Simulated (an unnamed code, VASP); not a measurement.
**BaO: VASP beside the unnamed code**

Aim: how closely do two programs agree when they are given the same cell, functional and k mesh? The cell is taken from a series of runs on this material, whose earlier steps may have relaxed or scaled it; both programs get it as it stands.

Main program and level: unnamed code; plane waves, with VASP 6.6.1 beside it; single point at LDA, spin-orbit coupling.

**1. The structure**

Symmetry: Fm-3m, No. 225, cubic system. Conventional cell: a = 5.581 Å, b = 5.581 Å, c = 5.581 Å, α = 90.00°, β = 90.00°, γ = 90.00°. Ba has 6 O at 2.79 Å nearest. Nearest to O lie 6 Ba at 2.79 Å. Farther neighbours and most contacts between anions are not listed.

**2. The unnamed code: single point, LDA, spin-orbit coupling**

The unnamed code runs on its fully relativistic PAW (standard-fr) files.

A single point gives forces, pressure and levels at one fixed geometry, so differences don't come from the geometry; what else differs is listed under the comparison.

The input, input.yaml:

```yaml
crystal:
  lattice:
    - [0.0, 2.7903917095, 2.7903917095]
    - [2.7903917095, 0.0, 2.7903917095]
    - [2.7903917095, 2.7903917095, 0.0]
  atoms:
    - { symbol: Ba, position: [0.0, 0.0, 0.0] }
    - { symbol: O, position: [0.5, 0.5, 0.5] }
hamiltonian:
  xc: lda
  pseudopotentials: { kind: paw_fr }
magnetization:
  noncollinear: true
  spin_orbit: true
kpoints:
  mp_grid: { grid: [6, 6, 6] }
  band_path:
    path:
      - [0.0, 0.0, 0.0]
      - [0.16667, 0.0, 0.16667]
      - [0.33333, 0.0, 0.33333]
      - [0.5, 0.0, 0.5]
      - [0.5, 0.08333, 0.58333]
      - [0.5, 0.19444, 0.69444]
      - [0.5, 0.25, 0.75]
      - [0.45833, 0.29167, 0.75]
      - [0.40278, 0.34722, 0.75]
      - [0.375, 0.375, 0.75]
      - [0.20833, 0.20833, 0.41667]
      - [0.08333, 0.08333, 0.16667]
      - [0.0, 0.0, 0.0]
      - [0.22222, 0.22222, 0.22222]
      - [0.38889, 0.38889, 0.38889]
      - [0.51389, 0.47222, 0.51389]
      - [0.55556, 0.38889, 0.55556]
      - [0.61111, 0.27778, 0.61111]
      - [0.61111, 0.25, 0.63889]
      - [0.56944, 0.25, 0.68056]
      - [0.51389, 0.25, 0.73611]
      - [0.5, 0.27778, 0.72222]
      - [0.5, 0.38889, 0.61111]
      - [0.5, 0.47222, 0.52778]
      - [0.48611, 0.48611, 0.52778]
      - [0.43056, 0.43056, 0.63889]
      - [0.38889, 0.38889, 0.72222]
      - [0.59722, 0.19444, 0.59722]
      - [0.55556, 0.11111, 0.55556]
      - [0.5, 0.0, 0.5]
    npoints: 1
scf:
  occupations: { method: gaussian, width: 0.03 }
  n_extra_bands: 14
output:
  forces: true
  stress: true
  eigenvalues: true
```

The run is started by

```console
$ dft run input.yaml --threads 2 --pin off --max-ram 4608MiB --backend cpu --events-out ev --progress --plain --runs-dir out
```

Numbers of over 12 decimals in the logs are rounded to 6 here.

The program printed:

```text
scf.n_extra_bands = 14 over 16 filled bands (N_el = 16.0): the run solves 30 bands
Engine: dft, aarch64-unknown-linux-gnu
Pseudopotentials: kind: paw_fr
Pseudopotential: Ba, paw_fr, valence charge 10, recommended cutoff 420 eV (normal), Ba.paw#standard-fr
Pseudopotential: O, paw_fr, valence charge 6, recommended cutoff 420 eV (normal), O.paw#standard-fr
Functional definition: SPW92
  exchange = slater_x
  correlation = pw_c
non-collinear run that drives no moment, with spin-orbit: no starting moment large enough to seed its density (crystal.atoms[].spin), no starting occupations that ask for one, no magnetisation constraint and no magnetic field, so the semilocal B_xc is pinned to zero
Crystal: 2 atoms, lattice volume = 43.454 Å³
Basis set: ecut = 420 eV, 869 PW (Γ)
Bands: 30, of which v1, the nominal top of the filled ones, is band 16 counted from 1 (15 counted from 0)
Symmetry: 48 space group operations + 48 with time reversal
Magnetic group: BNS 225.117 (UNI 1619), of the structure as read, at distance tolerance 3.5e-5 Å
k-points: 16 of 216
Projection manifold: j_resolved (fully-relativistic pseudo-atomic orbitals)
Non-local potential: Ba, projectors of the file, l = 0: 3, l = 1: 4, l = 2: 4, l = 3: 4
Non-local potential: O, projectors of the file, l = 0: 2, l = 1: 4, l = 2: 2
PAW form: soft (Blöchl's): semilocal exchange-correlation on the pseudo side does not see the compensation charge
PAW frozen core: Ba, regenerated for the run's functional, and the local potential with it (the file was generated under x = pbe(κ = 0.804, μ = 0.219515), c = pbe(β = 0.066725))
PAW frozen core: O, regenerated for the run's functional, and the local potential with it (the file was generated under x = pbe(κ = 0.804, μ = 0.219515), c = pbe(β = 0.066725))
PAW one-centre angular grid: Ba, 194 points (default); XC on 64 Gauss nodes
PAW one-centre angular grid: O, 110 points (default); XC on 64 Gauss nodes
Initial density: superposition of atomic densities (chi_scale 0.1, normalization cell, long waves kept (reshape's long-wave potential 0.00 eV rms))
Initial wavefunctions: pseudopotential atomic-orbital guess
Functional: x = slater, c = lda
SCF iter   1: F=—  HF=-6342.988964 eV  |F-HF|=—  |Δ(HF+E_count)|=         —  Δρ=1.09e-1  dr2=4.71e0  dr2_m=0.00e0 (ungated)  ethr=3.10e-3  |M|=0.00e0 ∫|m|=0.00e0 μB  |m|>n=0.0e0 m-floor=0.0e0 τ_xc=0.0e0  β_m=0.30  ⟨swp⟩=9.4  Hψ=1610  notcnv=0  defer=46
preconditioner: auto → none  [insulator: Δε(μ)=0.644 eV  Ē_g=13.807 eV  σ=0.030 eV  W_gap=1.00  n_scr=14 (ndim 8)  ℏωp=21.1 eV  f_vac=0.000  D(μ)=0.00/eV (n_scr^D=0)  ε∞_Penn≈3.3]
SCF iter   2: F=—  HF=-6342.312490 eV  |F-HF|=—  |Δ(HF+E_count)|=   6.76e-1  Δρ=4.14e-2  dr2=1.00e0  dr2_m=0.00e0 (ungated)  ethr=3.10e-3  |M|=0.00e0 ∫|m|=0.00e0 μB  |m|>n=0.0e0 m-floor=0.0e0 τ_xc=0.0e0  β_m=0.26  ⟨swp⟩=3.6  Hψ=555  notcnv=0  defer=128
SCF iter   3: F=—  HF=-6342.129140 eV  |F-HF|=—  |Δ(HF+E_count)|=   1.83e-1  Δρ=1.49e-2  dr2=1.22e-1  dr2_m=0.00e0 (ungated)  ethr=3.10e-3  |M|=0.00e0 ∫|m|=0.00e0 μB  |m|>n=0.0e0 m-floor=0.0e0 τ_xc=0.0e0  β_m=0.59  ⟨swp⟩=2.4  Hψ=291  notcnv=0  defer=128
SCF iter   4: F=—  HF=-6342.135265 eV  |F-HF|=—  |Δ(HF+E_count)|=   6.12e-3  Δρ=6.66e-3  dr2=2.73e-2  dr2_m=0.00e0 (ungated)  ethr=7.59e-4  |M|=0.00e0 ∫|m|=0.00e0 μB  |m|>n=0.0e0 m-floor=0.0e0 τ_xc=0.0e0  β_m=0.55  ⟨swp⟩=2.8  Hψ=332  notcnv=0  defer=128
SCF iter   5: F=—  HF=-6342.129688 eV  |F-HF|=—  |Δ(HF+E_count)|=   5.58e-3  Δρ=1.18e-3  dr2=9.15e-4  dr2_m=0.00e0 (ungated)  ethr=1.71e-4  |M|=0.00e0 ∫|m|=0.00e0 μB  |m|>n=0.0e0 m-floor=0.0e0 τ_xc=0.0e0  β_m=0.78  ⟨swp⟩=2.1  Hψ=264  notcnv=0  defer=128
SCF iter   6: F=—  HF=-6342.129466 eV  |F-HF|=—  |Δ(HF+E_count)|=   2.21e-4  Δρ=2.83e-4  dr2=7.00e-5  dr2_m=0.00e0 (ungated)  ethr=5.72e-6  |M|=0.00e0 ∫|m|=0.00e0 μB  |m|>n=0.0e0 m-floor=0.0e0 τ_xc=0.0e0  β_m=0.78  ⟨swp⟩=2.1  Hψ=230  notcnv=0  defer=128
SCF iter   7: F=—  HF=-6342.129448 eV  |F-HF|=—  |Δ(HF+E_count)|=   1.85e-5  Δρ=1.00e-4  dr2=8.36e-6  dr2_m=0.00e0 (ungated)  ethr=4.37e-7  |M|=0.00e0 ∫|m|=0.00e0 μB  |m|>n=0.0e0 m-floor=0.0e0 τ_xc=0.0e0  β_m=0.89  ⟨swp⟩=1.3  Hψ=253  notcnv=0  defer=128
SCF iter   8: F=-6342.129446 eV  HF=-6342.129446 eV  |F-HF|=2.35e-8  |Δ(HF+E_count)|=   2.00e-6  Δρ=6.72e-6  dr2=3.10e-8  dr2_m=0.00e0 (ungated)  ethr=6.25e-10  |M|=0.00e0 ∫|m|=0.00e0 μB  |m|>n=0.0e0 m-floor=0.0e0 τ_xc=0.0e0  ⟨swp⟩=15.6  Hψ=1841  notcnv=0
SCF 1 converged in 8 iterations: F = -6342.129446 eV  dr2 = 3.10e-8
  greatest PAW one-centre occupation: 0.956 electrons in one spin orbital (limit 2), on the Ba atom at site 0 (counted from 0), in its partial waves of l = 0
NSCF: frozen V_eff on 30 k-points
SCF converged after 8 iterations
Magnetization: |M| = 0.0000 μB,  M = (+0.0000, +0.0000, +0.0000) μB
Absolute magnetization: 0.0000 μB (∫|m|)
  site 0: m = (+0.0000, +0.0000, +0.0000) μB, |m| = 0.0000 μB  (R = 1.15 Å)
  site 1: m = (+0.0000, +0.0000, +0.0000) μB, |m| = 0.0000 μB  (R = 1.15 Å)
Free energy (F): -6342.129446 eV
Harris-Foulkes:  -6342.129446 eV  (|F-HF|=2.35e-8)
Internal energy: -6342.129446 eV  (E = F + TS)
E sigma→0 (E₀):  -6342.129446 eV
Fermi energy:    8.896134 eV
--- Per-component energies (eV) ---
  E_band       = -24.493463
  E_kinetic    = 342.472594
  E_local      = -573.689709  (includes V_loc(G=0)·N_el)
  E_nonlocal   = 109.793968
  E_hartree    = 201.206296
  E_xc         = -240.608495
  E_vxc        = -230.605692  (∫ρ·V_xc dr)
  E_paw        = -5208.545572  (= ΣΔE_a)
  E_vpaw       = -74.877378  (= ΣTr[D̂ρ^β])
  E_aug_tail   = 0.002410  (compensation charges beyond the density's cutoff)
  E_ewald      = -973.141589
  E_core_change = 0.380652  (= ΣΔE_core)
  E_smearing   = -0.000000  (= −TS)
  E_closure    = 0.000000  (closes the sum)
  Σ components = -6342.129446   (vs F -6342.129446, Δ=0.00e0)
--- Forces (eV/Å), atoms counted from 1 ---
  atom   1  Ba     0.00000000    -0.00000000     0.00000000
  atom   2  O      0.00000000    -0.00000000     0.00000000
  max |Σ_I F_I| component: 2.45e-29 eV/Å
--- Stress (GPa, compression-positive) ---
       -5.735668      -0.000000       0.000000
        0.000000      -5.735668       0.000000
        0.000000      -0.000000      -5.735668
  P = ⅓ Tr σ = -5.7357 GPa (-57.357 kbar)
--- Band table (eV; the first three rows and the last of 16) ---
  k-point 0: bands = [... 12 lower, 7.5169, 7.5169, 7.5169, 7.5169, 11.1540, 11.1540, 12.5521, 12.5521, ... 10 higher]
  k-point 1: bands = [... 12 lower, 7.1710, 7.1710, 7.2183, 7.2183, 12.1047, 12.1047, 12.3972, 12.3972, ... 10 higher]
  k-point 2: bands = [... 12 lower, 6.6885, 6.6885, 6.7089, 6.7089, 12.3564, 12.3564, 14.1374, 14.1374, ... 10 higher]
  k-point 15: bands = [... 12 lower, 7.5841, 7.5841, 7.8177, 7.8177, 11.0731, 11.0731, 13.7803, 13.7803, ... 10 higher]
```

Run time: 9.1 s. Hardware: 2 threads of Arm Neoverse N1, shared host; peak memory 0.39 GiB.

The column dr2 measures how far the density is from self-consistency, as an energy; F and HF (Harris–Foulkes) agree once it is small.

**3. VASP: single point, LDA, spin-orbit coupling**

The same cell, functional (in two slightly different forms), mesh and smearing now go to VASP, with its own data sets and cutoff.

Lines of VASP's logs that name or quote its potential files are left out.

The input, INCAR:

```
SYSTEM = BaO
PREC = Accurate
ENCUT = 520
EDIFF = 1E-06
NELM = 100
ISMEAR = 0
SIGMA = 0.03
LREAL = .FALSE.
ALGO = Normal
GGA = PW92
LNONCOLLINEAR = .TRUE.
MAGMOM = 0 0 0 0 0 0
NBANDS = 28
GGA_COMPAT = .FALSE.
LASPH = .TRUE.
LSORBIT = .TRUE.
LORBIT = 11
LWAVE = .FALSE.
LCHARG = .FALSE.
KPAR = 2
ISIF = 2
```

The input, POSCAR:

```
BaO
1.0
    0.0000000000      2.7903917095      2.7903917095
    2.7903917095      0.0000000000      2.7903917095
    2.7903917095      2.7903917095      0.0000000000
Ba O
1 1
Direct
    0.0000000000      0.0000000000      0.0000000000
    0.5000000000      0.5000000000      0.5000000000
```

The input, KPOINTS:

```
Automatic mesh
0
Gamma
6 6 6
0 0 0
```

The projector-augmented-wave data sets are Ba_sv and O (LDA family, release 64).

The run is started by

```console
$ mpirun -np 2 vasp_ncl
```

The program printed:

```text
[banner, memory and clock lines left out]
running    2 mpi-ranks, on    1 nodes
 distrk:  each k-point on    1 cores,    2 groups
 distr:  one band on    1 cores,    1 groups

 POSCAR found type information on POSCAR BaO
 POSCAR found :  2 types and       2 ions
|                                                                             |
|               ----> ADVICE to this user running VASP <----                  |
|                                                                             |
|     You enforced a specific xc type in the INCAR file but a different       |
|     [... a line on the potential file left out ...]
|     I HOPE YOU KNOW WHAT YOU ARE DOING!                                     |
|                                                                             |

 LDA part: xc-table for (Slater(with rela. corr.)+PW92), standard interpolation
 POSCAR, INCAR and KPOINTS ok, starting setup
 FFT: planning ... GRIDC
 FFT: planning ... GRID_SOFT
 FFT: planning ... GRID
 WAVECAR not read
 entering main loop
       N       E                     dE             d eps       ncg     rms          rms(c)
DAV:   1     0.896145540406E+02    0.89615E+02   -0.76809E+03   896   0.106E+03
DAV:   2    -0.104053586693E+02   -0.10002E+03   -0.91369E+02  1256   0.225E+02
DAV:   3    -0.157228609911E+02   -0.53175E+01   -0.52653E+01  1156   0.509E+01
DAV:   4    -0.158596338479E+02   -0.13677E+00   -0.13668E+00  1176   0.665E+00
DAV:   5    -0.158606143523E+02   -0.98050E-03   -0.98041E-03  1080   0.549E-01    0.930E+00
DAV:   6    -0.136141493448E+02    0.22465E+01   -0.90986E+00   920   0.230E+01    0.641E+00
DAV:   7    -0.133456652791E+02    0.26848E+00   -0.98115E-01   980   0.740E+00    0.212E+00
DAV:   8    -0.132832458060E+02    0.62419E-01   -0.14909E-01   964   0.346E+00    0.609E-01
DAV:   9    -0.132838642027E+02   -0.61840E-03   -0.10263E-02  1140   0.690E-01    0.250E-01
DAV:  10    -0.132840332247E+02   -0.16902E-03   -0.15571E-03   924   0.379E-01    0.945E-02
DAV:  11    -0.132838610350E+02    0.17219E-03   -0.22494E-04   956   0.156E-01    0.295E-02
DAV:  12    -0.132838593192E+02    0.17158E-05   -0.39635E-05   964   0.512E-02    0.185E-02
DAV:  13    -0.132838566367E+02    0.26825E-05   -0.78015E-06   968   0.264E-02    0.451E-03
DAV:  14    -0.132838561287E+02    0.50801E-06   -0.90059E-07   776   0.105E-02
   1 F= -.13283856E+02 E0= -.13283856E+02  d E =-.340839E-19  mag=    -0.0000    -0.0000    -0.0000
```

Parts of OUTCAR (step 3):

```text
ion  position               nearest neighbor table
   1  0.000  0.000  0.000-   2 2.79   2 2.79   2 2.79   2 2.79   2 2.79   2 2.79
   2  0.500  0.500  0.500-   1 2.79   1 2.79   1 2.79   1 2.79   1 2.79   1 2.79

  LATTYP: Found a face centered cubic cell.
 ALAT       =     5.5807834190

 Subroutine GETGRP returns: Found 48 space group operations
 (whereof 48 operations were pure point group operations)

The static configuration has the point symmetry O_h .

 Found     16 irreducible k-points:

   k-points           NKPTS =     16   k-points in BZ     NKDIM =     16   number of bands    NBANDS=     28

   dimension x,y,z NGX =    30 NGY =   30 NGZ =   30
   dimension x,y,z NGXF=    60 NGYF=   60 NGZF=   60

   ENCUT  =  520.0 eV  38.22 Ry    6.18 a.u.   7.34  7.34  7.34*2*pi/ulx,y,z

   NELECT =      16.0000    total number of electrons

 k-points in reciprocal lattice and weights: Automatic mesh
   0.00000000  0.00000000  0.00000000       0.005
   0.16666667  0.00000000  0.00000000       0.037
   0.33333333  0.00000000  0.00000000       0.037
   0.50000000  0.00000000  0.00000000       0.019
   0.16666667  0.16666667  0.00000000       0.028
   0.33333333  0.16666667  0.00000000       0.111
   0.50000000  0.16666667  0.00000000       0.111
  -0.33333333  0.16666667  0.00000000       0.111
  -0.16666667  0.16666667  0.00000000       0.056
[...]
-0.33333333  0.33333333  0.16666667       0.111
  -0.33333333  0.50000000  0.16666667       0.056

 average (electrostatic) potential at core
       1 -35.4432       2 -72.1545

 E-fermi :   1.6198

 k-point     1 :       0.0000    0.0000    0.0000
  band No.  band energies     occupation
    ...
     12       1.0002      1.00000
     13       1.1107      1.00000
     14       1.1107      1.00000
     15       1.1107      1.00000
     16       1.1107      1.00000
     17       4.6153      0.00000
     18       4.6153      0.00000
     19       5.9625      0.00000
     20       5.9625      0.00000
     21       5.9625      0.00000
    ...

 k-point     2 :       0.1667    0.0000    0.0000
  band No.  band energies     occupation
    ...
     12       0.5095      1.00000
     13       0.7269      1.00000
     14       0.7269      1.00000
     15       0.7751      1.00000
     16       0.7751      1.00000
     17       5.6004      0.00000
     18       5.6004      0.00000
     19       5.9084      0.00000
     20       5.9084      0.00000
     21       6.4606      0.00000
    ...

 k-point     3 :       0.3333    0.0000    0.0000
  band No.  band energies     occupation
    ...
     12      -0.2848      1.00000
     13       0.1910      1.00000
     14       0.1910      1.00000
     15       0.2114      1.00000
     16       0.2114      1.00000
     17       5.8902      0.00000
     18       5.8902      0.00000
     19       7.6502      0.00000
     20       7.6502      0.00000
     21       7.7374      0.00000
    ...

  Total       -1.1171129     -1.1171129     -1.1171129      0.0000000      0.0000000      0.0000000
  in kB      -41.1890856    -41.1890856    -41.1890856      0.0000000      0.0000000      0.0000000
  external PRESSURE =     -41.1890856 kB  Pullay stress =       0.0000000 kB

  energy-cutoff  :      520.00
  volume of cell :       43.45
      direct lattice vectors                 reciprocal lattice vectors
     0.000000000  2.790391710  2.790391710    -0.179186312  0.179186312  0.179186312
     2.790391710  0.000000000  2.790391710     0.179186312 -0.179186312  0.179186312
     2.790391710  2.790391710  0.000000000     0.179186312  0.179186312 -0.179186312

 POSITION                                       TOTAL-FORCE (eV/Angst)
 -----------------------------------------------------------------------------------
      0.00000      0.00000      0.00000        -0.000000     -0.000000      0.000000
      2.79039      2.79039      2.79039         0.000000      0.000000     -0.000000
 -----------------------------------------------------------------------------------
    total drift:                                0.000000      0.000000      0.000000

  FREE ENERGIE OF THE ION-ELECTRON SYSTEM (eV)
  ---------------------------------------------------
  free  energy   TOTEN  =       -13.2838561287 eV

  energy  without entropy=      -13.2838561287  energy(sigma->0) =      -13.28385613

 Spin-Orbit-Coupling matrix elements
 Ion:    1  E_soc:     -0.4094697
 Ion:    2  E_soc:     -0.0005798

 total charge
# of ion       s       p       d       tot
------------------------------------------
    1        2.014   5.607   0.330   7.951
    2        1.548   3.350   0.000   4.897
--------------------------------------------------
tot          3.562   8.957   0.330  12.849

 magnetization (x)
# of ion       s       p       d       tot
------------------------------------------
    1        0.000   0.000   0.000   0.000
    2       -0.000   0.000   0.000   0.000
--------------------------------------------------
tot          0.000   0.000   0.000   0.000

 magnetization (y)
# of ion       s       p       d       tot
------------------------------------------
    1        0.000  -0.000   0.000  -0.000
    2        0.000   0.000   0.000   0.000
--------------------------------------------------
tot          0.000  -0.000   0.000   0.000

 magnetization (z)
# of ion       s       p       d       tot
------------------------------------------
    1        0.000   0.000   0.000   0.000
    2       -0.000   0.000   0.000   0.000
--------------------------------------------------
tot          0.000   0.000   0.000   0.000

[... 3 further parts left out ...]
```

The run ends at a pressure of -4.12 GPa.

**4. Side by side**

Known differences besides the PAW data sets themselves: spin-orbit coupling enters by fully relativistic files in the unnamed code and inside the spheres in VASP; the cutoff is 420 eV in the unnamed code and 520 eV in VASP; the unnamed code makes its cores anew for this functional, VASP keeps those of its LDA data sets. Total energies have different zeros and are not compared.

Compared:

```csv
quantity,unnamed code,VASP,difference
pressure (GPa),-5.74,-4.12,-1.62
gap on the k mesh (eV),1.933,1.841,+0.092
```

The unnamed code's pressure holds a Pulay correction of 0.38 GPa; VASP's holds none.

**5. Further runs**

The difference is large enough to ask for its cause, so further runs change the set-up of one program at a time, as the table lists.

```csv
run,difference in pressure (GPa)
as above,-1.6
"VASP with the data sets Ba_sv_GW and O_GW, a cutoff of 670 eV and GGA = CA, the Perdew-Zunger form of LDA",0.0058
"VASP with the data sets Ba_sv and O_h, a cutoff of 1230 eV and GGA = CA, the Perdew-Zunger form of LDA",-1.6
```

**6. What came out**

```
difference in pressure (single point, LDA, spin-orbit coupling)          : -1.6 GPa
difference in gap on the k mesh (single point, LDA, spin-orbit coupling) : 0.092 eV
```

**Reading.** The difference in pressure is -1.6 GPa (single point, LDA, spin-orbit coupling), beyond the 1 GPa picked in this series as the mark of a large difference. Also far apart in the single point, LDA, spin-orbit coupling pair: the difference in gap on the k mesh, 0.092 eV. For single point, LDA, spin-orbit coupling: with VASP with the data sets Ba_sv_GW and O_GW, a cutoff of 670 eV and GGA = CA, the Perdew-Zunger form of LDA the difference in pressure shrinks in size, from -1.6 to 0.0058 GPa. Differences of this kind measure data sets and numerical settings, not the functional's error against experiment.

[Lines on the potential files, build, host, timing and source positions are cut from VASP's logs without a mark.]

[Logs are printed without paths, hosts, clocks, repeated set-up lines and the standing remarks that a program may print on its own settings, such as how far it seeks lower states.]

[Hosts, paths, dates, database ids (printed as entryN), source tags and the programs' standing remarks are cut or masked in the printed files.]
